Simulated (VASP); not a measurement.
# BaTiO3: NMR shieldings, part 5 of 5

Wanted: the shieldings and field gradients at the nuclei of BaTiO3. The cell has space group Pm-3m. The start is a cell from a database of measured crystal structures.

VASP 6.6.1, plane waves and PAW; the level of theory is named at each step.

Still holding for the runs below: This run has no spin polarisation, although Ti can carry a moment.

So far. Step 2 (Ground state): The cell has a gap of 1.85 eV on this mesh and a pressure of +3.4 GPa, which holds the misfit of the given cell and coordinates with this functional, and any error of cutoff, mesh and data sets. Spin-orbit coupling is left out, which can shift or reorder these edges.

## (4) Another functional, PAW release LDA 64 (continued)

Level of this step: chemical shifts by linear response (GIPAW), LDA, no spin polarisation; plane waves and PAW (Ba_sv, Ti_sv, O) (VASP).

Parts of OUTCAR (step 4):

```text
The static configuration has the point symmetry O_h .

 Found     56 irreducible k-points:

   NELECT =      40.0000    total number of electrons

  Total       -2.9478260     -2.9478260     -2.9478260      0.0000000      0.0000000     -0.0000000
  in kB      -73.4648490    -73.4648490    -73.4648490      0.0000000      0.0000000     -0.0000000
  external PRESSURE =     -73.4648490 kB  Pullay stress =       0.0000000 kB

 Electric field gradients after diagonalization (V/A^2)
 (convention: |V_zz| > |V_xx| > |V_yy|)
----------------------------------------------------------------------
 ion       V_xx      V_yy      V_zz     asymmetry (V_yy - V_xx)/ V_zz
----------------------------------------------------------------------
   1      -0.000    -0.000    -0.000      -0.264
   2      -0.000    -0.000    -0.000      -0.341
   3     -10.840   -10.840    21.679       0.000
   4     -10.840   -10.840    21.679       0.000
   5     -10.840   -10.840    21.679       0.000
----------------------------------------------------------------------

  ORBITAL MAGNETIC SUSCEPTIBILITY, excluding core contribution
 -------------------------------------------------------------
  Approximate magnetic susceptibility, pGv (10^-6 cm^3/mole)
     1        -35.068045          0.000000         -0.000000
     2         -0.000000        -35.068045          0.000000
     3         -0.000000          0.000000        -35.068045
 -------------------------------------------------------------
  Approximate magnetic susceptibility, vGv (10^-6 cm^3/mole)
     1        -23.490590         -0.000000          0.000000
     2         -0.000000        -23.490590          0.000000
     3          0.000000          0.000000        -23.490590

  BDIR labels direction of applied magnetic field (i.e. B0)
  For BDIR==1, B0 along x-axis, etc.
  Induced field listed along cartesian directions for each BDIR
 ------------------------------------------------------------------------------------------
                 EXCLUDING G=0 CONTRIBUTION              INCLUDING G=0 CONTRIBUTION
 ------------------------------------------------------------------------------------------
  ion  BDIR            X           Y           Z                X           Y           Z
          (   iso_shield        span        skew ) (   iso_shield        span        skew )
 ------------------------------------------------------------------------------------------
    1     1    4650.3521      0.0000     -0.0000        4660.4916      0.0000     -0.0000
          2      -0.0000   4650.3521     -0.0000          -0.0000   4660.4916     -0.0000
          3       0.0000      0.0000   4650.3521           0.0000      0.0000   4660.4916
          (    4650.3521      0.0000      0.0000 ) (    4660.4916      0.0000      0.0000 )

    2     1    -385.1295     -0.0000     -0.0000        -374.9899     -0.0000     -0.0000
          2      -0.0000   -385.1295     -0.0000          -0.0000   -374.9899     -0.0000
          3       0.0000      0.0000   -385.1295           0.0000      0.0000   -374.9899
          (    -385.1295      0.0000      0.0000 ) (    -374.9899      0.0000      0.0000 )

    3     1    -562.0231      0.0000     -0.0000        -551.8836     -0.0000     -0.0000
          2      -0.0000   -562.0231     -0.0000          -0.0000   -551.8836     -0.0000
          3      -0.0000     -0.0000    -54.2102          -0.0000     -0.0000    -44.0706
          (    -392.7521    507.8129      1.0000 ) (    -382.6126    507.8129      1.0000 )

    4     1    -562.0231     -0.0000     -0.0000        -551.8836     -0.0000     -0.0000
          2       0.0000    -54.2102      0.0000           0.0000    -44.0706      0.0000
          3       0.0000     -0.0000   -562.0231           0.0000     -0.0000   -551.8836
          (    -392.7521    507.8129      1.0000 ) (    -382.6126    507.8129      1.0000 )

    5     1     -54.2102     -0.0000      0.0000         -44.0706     -0.0000      0.0000
          2      -0.0000   -562.0231      0.0000          -0.0000   -551.8836      0.0000
          3      -0.0000      0.0000   -562.0231          -0.0000      0.0000   -551.8836
          (    -392.7521    507.8129      1.0000 ) (    -382.6126    507.8129      1.0000 )
 ------------------------------------------------------------------------------------------

[... 10 parts as in an earlier step ...]

[... 1 further part left out ...]
```

This step gave:

```yaml
free_energy_toten: -44.10 eV
fermi_energy: 3.607 eV
pressure: -7.346 GPa
gap_on_the_k_mesh: 1.653 eV
least_direct_gap_on_the_k_mesh: 1.796 eV
```

Valence and core; the G = 0 term is that of a spherical sample. NMR shielding, by row:

| atom | isotropic shielding (ppm) | span (ppm) | skew | isotropic shielding without the G = 0 term (ppm) |
| --- | --- | --- | --- | --- |
| Ba1 | 4660 | 0 | - | 4650 |
| Ti2 | -375 | 0 | - | -385.1 |
| O3 | -382.6 | 507.8 | 1 | -392.8 |
| O4 | -382.6 | 507.8 | 1 | -392.8 |
| O5 | -382.6 | 507.8 | 1 | -392.8 |

Electric field gradients, by row:

| atom | Vxx (V/Å²) | Vyy (V/Å²) | Vzz (V/Å²) | asymmetry |
| --- | --- | --- | --- | --- |
| Ba1 | 0 | 0 | 0 | - |
| Ti2 | 0 | 0 | 0 | - |
| O3 | -10.84 | -10.84 | 21.68 | 0 |
| O4 | -10.84 | -10.84 | 21.68 | 0 |
| O5 | -10.84 | -10.84 | 21.68 | 0 |

Against the first run the largest change is -116.0 ppm, on Ba1.

## (5) Summary

This step: chemical shifts by linear response (GIPAW), PBE, LDA; plane waves and PAW (VASP 6.6.1).

Derived from the runs above.

Isotropic shieldings. Cost is wall time times ranks on a shared host. Shieldings by setting:

| run | ENCUT (eV) | k mesh | Ba1 b (ppm) | Ti2 a (ppm) | O3 d (ppm) | cost (core minutes) |
| --- | --- | --- | --- | --- | --- | --- |
| first run | 560 | 10x10x10 | 4776 | -330.1 | -355.2 | 79.42 |
| another functional | 560 | 10x10x10 | 4660 | -375 | -382.6 | 54.31 |

## (6) Outcome

| Quantity | Value |
| --- | --- |
| Ba, isotropic shielding | 4776.5 ppm |
| Ti, isotropic shielding | -330.1 ppm |
| O, isotropic shielding | -355.2 ppm |

In words: At PBE the isotropic shieldings are Ba 4776.5 ppm; Ti -330.1 ppm; O -355.2 ppm. The widest tensor is that of O3, with a span (largest less smallest principal value) of 504 ppm. The largest field gradient is Vzz = 24.9 V/Å² at O3. Against the first shielding run, the one with another functional moves the shieldings by at most 116 ppm. Shifts were not obtained, since a shift is the shielding of a reference compound, computed alike, less these values. The G = 0 term is the part set by the sample's shape, taken here for a sphere. Spin-orbit effects on the shifts of and near heavy atoms are left out. No finer mesh was run. The cell has space group Pm-3m. The given cell is kept, although it stands at +3.4 GPa at PBE and ENCUT = 560 eV, which holds the mismatch of the given cell with this functional and any basis-set error.

Measured cost of this study's runs, whether or not they are used above (VASP, BaTiO3, 5 atoms), all on 2 MPI ranks of AMD EPYC 7R43 (Zen 3), shared host:

| run | level | k-mesh | cutoff | wall time |
| --- | --- | --- | --- | --- |
| SCF | PBE | 5×5×5 | 520 eV | 19 s |
| NMR shieldings and field gradients | PBE | 10×10×10 | 560 eV | 40 min |
| NMR shieldings and field gradients | LDA | 10×10×10 | 560 eV | 27 min |

[Lines on the potential files, build, host, timing and source positions are cut from VASP's logs without a mark.]

[Logs are printed without paths, hosts, clocks, repeated set-up lines and the standing remarks that a program may print on its own settings, such as how far it seeks lower states.]

[Hosts, paths, dates, database ids (printed as entryN), source tags and the programs' standing remarks are cut or masked in the printed files.]
